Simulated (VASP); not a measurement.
# MnZn (P-6m2) in VASP: notebook

The runs below take MnZn through single point, with r2SCAN.

Program: VASP 6.6.1. These are calculated values, not measurements. Logs are shortened: lines on timing, memory, paths and dates and some standing lists are left out, and cuts for length are marked.

**1. The cell of the first run**

Symmetry: P-6m2, No. 187, hexagonal system. Conventional cell: a = 2.618 Å, b = 2.618 Å, c = 4.361 Å, α = 90.00°, β = 90.00°, γ = 120.00°. Within 3.5 Å of Mn (site symmetry -6m2) lie 6 Mn at 2.62 Å and 6 Zn at 2.65 Å. Within 3.5 Å of Zn (site symmetry -6m2) lie 6 Zn at 2.62 Å and 6 Mn at 2.65 Å.

**2. Single point, r2SCAN, collinear spin, ferromagnetic start**

File POSCAR:

```
MnZn
1.0
    2.6177982305      0.0000000000      0.0000000000
   -1.3089040704      2.2670823028      0.0000000000
    0.0000000000      0.0000000000      4.3614774701
Mn Zn
1 1
Direct
    0.6666666667      0.3333333333      0.5000000000
    0.3333333333      0.6666666667      0.0000000000
```

File INCAR.step1:

```
  ALGO = Normal
  EDIFF = 1E-4
  ENCUT = 520
  GGA = PE
  ISMEAR = -1
  ISPIN = 2
  LASPH = T
  LCHARG = F
  LMAXMIX = 4
  LREAL = F
  LWAVE = T
  MAGMOM = 5.2 0
  NBANDS = 24
  NELM = 150
  PREC = Accurate
  SIGMA = 0.1
```

File INCAR.step2:

```
  ALGO = Normal
  EDIFF = 1E-6
  ENCUT = 520
  ISIF = 2
  ISMEAR = -1
  ISPIN = 2
  ISTART = 1
  LASPH = T
  LCHARG = F
  LMAXMIX = 4
  LMIXTAU = T
  LORBIT = 11
  LREAL = F
  LWAVE = F
  MAGMOM = 5.2 0
  METAGGA = R2SCAN
  NBANDS = 24
  NELM = 150
  PREC = Accurate
  SIGMA = 0.1
```

File KPOINTS:

```
k-points
0
Gamma
  12 12 7
```

Potentials or basis: VASP PAW PBE potentials, release 64 (Mn_pv, Zn).

On the command line:

```
> cat potpaw_PBE.64/Mn_pv/POTCAR potpaw_PBE.64/Zn/POTCAR > POTCAR
> cp INCAR.step1 INCAR
> mpirun -np 1 vasp_std > vasp.out
> cp INCAR.step2 INCAR
> mpirun -np 1 vasp_std > vasp.out
```

OUTCAR:

```text
EDIFF = 1E-6
   ENCUT = 520
   ISIF = 2
   ISMEAR = -1
   ISPIN = 2
   ISTART = 1
   LASPH = T
   LORBIT = 11
   LREAL = F
   METAGGA = R2SCAN
   NELM = 150
   PREC = Accurate

 ion  position               nearest neighbor table
   1  0.667  0.333  0.500-   2 2.65   2 2.65   2 2.65   2 2.65   2 2.65   2 2.65
   2  0.333  0.667  0.000-   1 2.65   1 2.65   1 2.65   1 2.65   1 2.65   1 2.65

  LATTYP: Found a hexagonal cell.
 ALAT       =     2.6177982305
 C/A-ratio  =     1.6660861862

  Lattice vectors:

 A1 = (   2.6177982305,   0.0000000000,   0.0000000000)
 A2 = (  -1.3089040704,   2.2670823028,   0.0000000000)
 A3 = (   0.0000000000,   0.0000000000,   4.3614774701)

Analysis of symmetry for initial positions (statically):
=====================================================================
 Subroutine PRICEL returns:
 Original cell was already a primitive cell.

 Routine SETGRP: Setting up the symmetry group for a
 hexagonal supercell.

 Subroutine GETGRP returns: Found 12 space group operations
 (whereof 12 operations were pure point group operations)
 out of a pool of 24 trial point group operations.

The static configuration has the point symmetry D_3h.

Analysis of symmetry for dynamics (positions and initial velocities):
=====================================================================
 Subroutine PRICEL returns:
 Original cell was already a primitive cell.

 Routine SETGRP: Setting up the symmetry group for a
 hexagonal supercell.

 Subroutine GETGRP returns: Found 12 space group operations
 (whereof 12 operations were pure point group operations)
 out of a pool of 24 trial point group operations.

The dynamic configuration has the point symmetry D_3h.

Analysis of structural, dynamic, and magnetic symmetry:
=====================================================================
 Subroutine PRICEL returns:
 Original cell was already a primitive cell.

 Routine SETGRP: Setting up the symmetry group for a
 hexagonal supercell.

 Subroutine GETGRP returns: Found 12 space group operations
 (whereof 12 operations were pure point group operations)
 out of a pool of 24 trial point group operations.

The overall configuration has the point symmetry D_3h.

 Subroutine INISYM returns: Found 12 space group operations
 (whereof 12 operations are pure point group operations),
 and found     1 'primitive' translations

----------------------------------------------------------------------------------------

                                     Primitive cell

  volume of cell :      25.8843

  direct lattice vectors                    reciprocal lattice vectors
     2.617798231  0.000000000  0.000000000     0.382000411  0.220548629  0.000000000
    -1.308904070  2.267082303  0.000000000     0.000000000  0.441095587  0.000000000
     0.000000000  0.000000000  4.361477470     0.000000000  0.000000000  0.229280102

  length of vectors
     2.617798231  2.617802902  4.361477470     0.441096375  0.441095587  0.229280102

  position of ions in fractional coordinates (direct lattice)
     0.666666667  0.333333333  0.500000000
     0.333333333  0.666666667  0.000000000

  ion indices of the primitive-cell ions
   primitive index   ion index
                 1           1
                 2           2

----------------------------------------------------------------------------------------

 KPOINTS: k-points

Automatic generation of k-mesh.
 Grid dimensions read from file:
 generate k-points for:   12   12    7

 Generating k-lattice:

  Cartesian coordinates                     Fractional coordinates (reciprocal lattice)
     0.031833368  0.018379052  0.000000000     0.083333333  0.000000000  0.000000000
     0.000000000  0.036757966  0.000000000     0.000000000  0.083333333  0.000000000
     0.000000000  0.000000000  0.032754300     0.000000000  0.000000000  0.142857143

  Length of vectors
     0.036758031  0.036757966  0.032754300

  Shift w.r.t. Gamma in fractional coordinates (k-lattice)
     0.000000000  0.000000000  0.000000000

 Subroutine IBZKPT returns following result:
 ===========================================

 Found     76 irreducible k-points:

 Following reciprocal coordinates:
            Coordinates               Weight
  0.000000  0.000000  0.000000      1.000000
  0.083333  0.000000  0.000000      6.000000
  0.166667 -0.000000  0.000000      6.000000
  0.250000  0.000000  0.000000      6.000000
  0.333333 -0.000000  0.000000      6.000000
  0.416667  0.000000  0.000000      6.000000
[... 16 lines left out ...]
  0.250000  0.000000  0.142857     12.000000
  0.333333 -0.000000  0.142857     12.000000
 [... further k-points ...]
   k-points           NKPTS =     76   k-points in BZ     NKDIM =     76   number of bands    NBANDS=     24
   number of dos      NEDOS =    301   number of ions     NIONS =      2
   total plane-waves  NPLWV =  12800
   dimension x,y,z NGX =    20 NGY =   20 NGZ =   32
   dimension x,y,z NGXF=    40 NGYF=   40 NGZF=   64
   ions per type =               1   1
   NGX,Y,Z   is equivalent  to a cutoff of  12.70, 12.70, 12.20 a.u.
   NGXF,Y,Z  is equivalent  to a cutoff of  25.40, 25.40, 24.39 a.u.
 SYSTEM =  unknown system
   PREC   = accura    normal or accurate (medium, high low for compatibility)
   ISTART =      1    job   : 0-new  1-cont  2-samecut
   ICHARG =      0    charge: 1-file 2-atom 10-const
   ISPIN  =      2    spin polarized calculation?
   LNONCOLLINEAR =      F non collinear calculations
   LSORBIT =      F    spin-orbit coupling
   LASPH  =      T    aspherical Exc in radial PAW
   ENCUT  =  520.0 eV  38.22 Ry    6.18 a.u.   4.87  4.87  8.11*2*pi/ulx,y,z
   NELM   =    150;   NELMIN=  2; NELMDL=  0     # of ELM steps
   EDIFF  = 0.1E-05   stopping-criterion for ELM
   LREAL  =      F    real-space projection
   EDIFFG = 0.1E-04   stopping-criterion for IOM
   NSW    =      0    number of steps for IOM
   IBRION =     -1    ionic relax: 0-MD 1-quasi-New 2-CG
   NFREE  =      0    steps in history (QN), initial steepest desc. (CG)
   ISIF   =      2    stress and relaxation
   ISYM   =      2    0-nonsym 1-usesym 2-fastsym
   POTIM  = 0.5000    time-step for ionic-motion
   TEBEG  =    0.0;   TEEND  =   0.0 temperature during run
   PSTRESS=    0.0 pullay stress
   NELECT =      25.0000    total number of electrons
   NUPDOWN=      -1.0000    fix difference up-down
   EMIN   =  10.00;   EMAX   =-10.00  energy-range for DOS
   EFERMI =   0.00;   METHOD = LEGACY
   ISMEAR =    -1;   SIGMA  =   0.10  broadening in eV -4-tet -1-fermi 0-gaus
   EFERMI_NEDOS =   21; number of points for ismear=-14 and -15
   IALGO  =     38    algorithm
   IMIX   =      4    mixing-type and parameters
     AMIX     =   0.40;   BMIX     =  1.00
     AMIX_MAG =   1.60;   BMIX_MAG =  1.00
  volume/ion in A,a.u.               =      12.94        87.34
  Fermi-wavevector in a.u.,A,eV,Ry     =   1.618238  3.058027 35.629510  2.618695
  Thomas-Fermi vector in A             =   2.712534
   LORBIT       =     11    0 simple, 1 ext, 2 COOP (PROOUT), +10 PAW based schemes
   METAGGA = R2SCAN    functional components
   LHFCALC =     F    Hartree Fock is set to
   AEXX    =    0.0000 exact exchange contribution
   IVDW    =     0    specifies the selected vdW correction
   LEPSILON=     F    determine dielectric tensor
   LRPA    =     F    only Hartree local field effects (RPA)
 spin polarized calculation
  energy-cutoff  :      520.00
  volume of cell :       25.88
 maximum number of plane-waves:       717
 NGX is ok and might be reduce to    20
   NGX =  9   NGY =  9   NGZ = 17

 number of electron      25.0000018 magnetization       3.4652432

 Free energy of the ion-electron system (eV)
  ---------------------------------------------------
  ext. energy  EPLUGINS =         0.00000000
  ---------------------------------------------------
  free energy    TOTEN  =       -23.50136305 eV

  energy without entropy =      -23.45855293  energy(sigma->0) =      -23.47995799

 E-fermi :   6.3465     XC(G=0): -13.8026

 val. band max:        6.3393729666   @ k =   0.5000   0.0000   0.4286
 cond. band min:       6.3577583180   @ k =   0.0833   0.0833   0.2857
 fundamental gap:      0.0183853514
 Fermi energy:         6.3464972858

 spin component 1

 k-point     1 :       0.0000    0.0000    0.0000
  band No.  band energies     occupation
      1     -45.4567      1.00000
      2     -45.1801      1.00000
      3     -45.1800      1.00000
      4      -4.3256      1.00000
      5      -2.1013      1.00000
      6      -1.6021      1.00000
[... 16 lines left out ...]
     23      28.7171      0.00000
     24      31.6454      0.00000

 k-point     2 :       0.0833    0.0000    0.0000
  band No.  band energies     occupation
      1     -45.4535      1.00000
      2     -45.2029      1.00000
      3     -45.1854      1.00000
      4      -4.1005      1.00000
      5      -2.0439      1.00000
      6      -1.6340      1.00000
[... 16 lines left out ...]
     23      30.4241      0.00000
     24      31.4705      0.00000

 k-point     3 :       0.1667   -0.0000    0.0000
  band No.  band energies     occupation
      1     -45.4449      1.00000
      2     -45.2650      1.00000
      3     -45.2003      1.00000
      4      -3.4536      1.00000
      5      -1.9133      1.00000
      6      -1.6834      1.00000
[... 16 lines left out ...]
     23      31.0617      0.00000
     24      31.1772      0.00000
[... 514 lines left out ...]
 k-point    23 :       0.2500    0.0000    0.1429
  band No.  band energies     occupation
      1     -45.4332      1.00000
      2     -45.3493      1.00000
      3     -45.2204      1.00000
      4      -2.5289      1.00000
      5      -1.7731      1.00000
      6      -1.5646      1.00000
[... 16 lines left out ...]
     23      28.5219      0.00000
     24      29.2560      0.00000

 k-point    24 :       0.3333   -0.0000    0.1429
  band No.  band energies     occupation
      1     -45.4328      1.00000
      2     -45.4214      1.00000
      3     -45.2406      1.00000
      4      -2.3464      1.00000
      5      -1.8352      1.00000
      6      -1.4874      1.00000
[... 16 lines left out ...]
     23      27.2038      0.00000
     24      29.9302      0.00000

 [... further k-points ...]

 spin component 2

 k-point     1 :       0.0000    0.0000    0.0000
  band No.  band energies     occupation
      1     -40.6183      1.00000
      2     -40.3414      1.00000
      3     -40.3412      1.00000
      4      -4.3534      1.00000
      5      -2.0874      1.00000
      6      -1.5901      1.00000
[... 16 lines left out ...]
     23      29.1208      0.00000
     24      33.2222      0.00000

 k-point     2 :       0.0833    0.0000    0.0000
  band No.  band energies     occupation
      1     -40.6141      1.00000
      2     -40.3687      1.00000
      3     -40.3475      1.00000
      4      -4.1231      1.00000
      5      -2.0372      1.00000
      6      -1.6212      1.00000
[... 16 lines left out ...]
     23      31.0044      0.00000
     24      32.2829      0.00000

 k-point     3 :       0.1667   -0.0000    0.0000
  band No.  band energies     occupation
      1     -40.6029      1.00000
      2     -40.4429      1.00000
      3     -40.3645      1.00000
      4      -3.4587      1.00000
      5      -1.9197      1.00000
      6      -1.6701      1.00000
[... 16 lines left out ...]
     23      32.1896      0.00000
     24      32.3434      0.00000
[... 514 lines left out ...]
 k-point    23 :       0.2500    0.0000    0.1429
  band No.  band energies     occupation
      1     -40.5877      1.00000
      2     -40.5434      1.00000
      3     -40.3878      1.00000
      4      -2.5060      1.00000
      5      -1.7692      1.00000
      6      -1.5552      1.00000
[... 16 lines left out ...]
     23      29.7255      0.00000
     24      30.2419      0.00000

 k-point    24 :       0.3333   -0.0000    0.1429
  band No.  band energies     occupation
      1     -40.6428      1.00000
      2     -40.5723      1.00000
      3     -40.4109      1.00000
      4      -2.3226      1.00000
      5      -1.7932      1.00000
      6      -1.5158      1.00000
[... 16 lines left out ...]
     23      28.4703      0.00000
     24      30.9385      0.00000

 [... further k-points ...]

------------------------ aborting loop because EDIFF is reached ----------------------------------------

  FORCE on cell =-STRESS in cart. coord.  units (eV):
  Direction    XX          YY          ZZ          XY          YZ          ZX
  --------------------------------------------------------------------------------------
  -------------------------------------------------------------------------------------
  Total        2.6068055      2.6068114      1.1092601     -0.0000057     -0.0000000      0.0000000
  in kB      161.3548891    161.3552497     68.6604895     -0.0003527     -0.0000000      0.0000000
  external PRESSURE =     130.4568761 kB  Pullay stress =       0.0000000 kB

 VOLUME and BASIS-vectors are now :
 -----------------------------------------------------------------------------
  energy-cutoff  :      520.00
  volume of cell :       25.88
      direct lattice vectors                 reciprocal lattice vectors
     2.617798231  0.000000000  0.000000000     0.382000411  0.220548629  0.000000000
    -1.308904070  2.267082303  0.000000000     0.000000000  0.441095587  0.000000000
     0.000000000  0.000000000  4.361477470     0.000000000  0.000000000  0.229280102

 POSITION                                       TOTAL-FORCE (eV/Angst)
 -----------------------------------------------------------------------------------
      1.30890      0.75569      2.18074         0.000000      0.000000      0.000000
     -0.00000      1.51139      0.00000        -0.000000     -0.000000      0.000000
 -----------------------------------------------------------------------------------
    total drift:                                0.000034      0.000020      0.000000

  FREE ENERGIE OF THE ION-ELECTRON SYSTEM (eV)
  ---------------------------------------------------
  free  energy   TOTEN  =       -23.5013630463 eV

  energy  without entropy=      -23.4585529336  energy(sigma->0) =      -23.47995799

 total charge

# of ion       s       p       d       tot
------------------------------------------
    1        0.372   6.284   5.052  11.707
    2        0.628   0.596   9.734  10.958
--------------------------------------------------
tot          1.000   6.880  14.786  22.665

 magnetization (x)

# of ion       s       p       d       tot
------------------------------------------
    1        0.000   0.024   3.438   3.462
    2       -0.036  -0.056   0.021  -0.070
--------------------------------------------------
tot         -0.036  -0.031   3.459   3.392
```

It took 5.5 min on 1 thread of Intel Xeon Platinum 8259CL at 2.50GHz (Skylake/Cascade Lake), shared host; peak memory 0.21 GiB.

Results:

```yaml
Free_energy: -23.5014 eV
Pressure: 13.0 GPa
Net_moment: 3.47 μB per cell
Site_moments: Mn +3.46; Zn -0.07 μB
Valence_electrons_inside_the_program's_atomic_spheres: Mn 11.71; Zn 10.96
```

Levels at points of the mesh, in eV from the Fermi level:
Spin up:
```csv
k point,band 12,band 13,band 14,band 15,band 16,band 17
"(0.00, 0.00, 0.00)",-2.65,-2.31,-1.51,-1.51,2.68,19.32
"(0.50, 0.00, 0.00)",-1.83,-1.82,-0.58,1.10,6.33,6.49
```
Spin down:
| k point | band 8 | band 9 | band 10 | band 11 | band 12 | band 13 | band 14 | band 15 |
| --- | --- | --- | --- | --- | --- | --- | --- | --- |
| (0.00, 0.00, 0.00) | -7.38 | -7.38 | -2.41 | -2.10 | 1.64 | 1.64 | 3.21 | 3.21 |
| (0.50, 0.00, 0.00) | -7.09 | -3.51 | -2.07 | -1.16 | -0.21 | 2.71 | 4.20 | 4.63 |

Caveat: the stress differs along the axes, from 7 to 16 GPa; the PAW data sets were made with another functional, which shifts forces and pressure a little.

(Continued in part 2 of 2.)
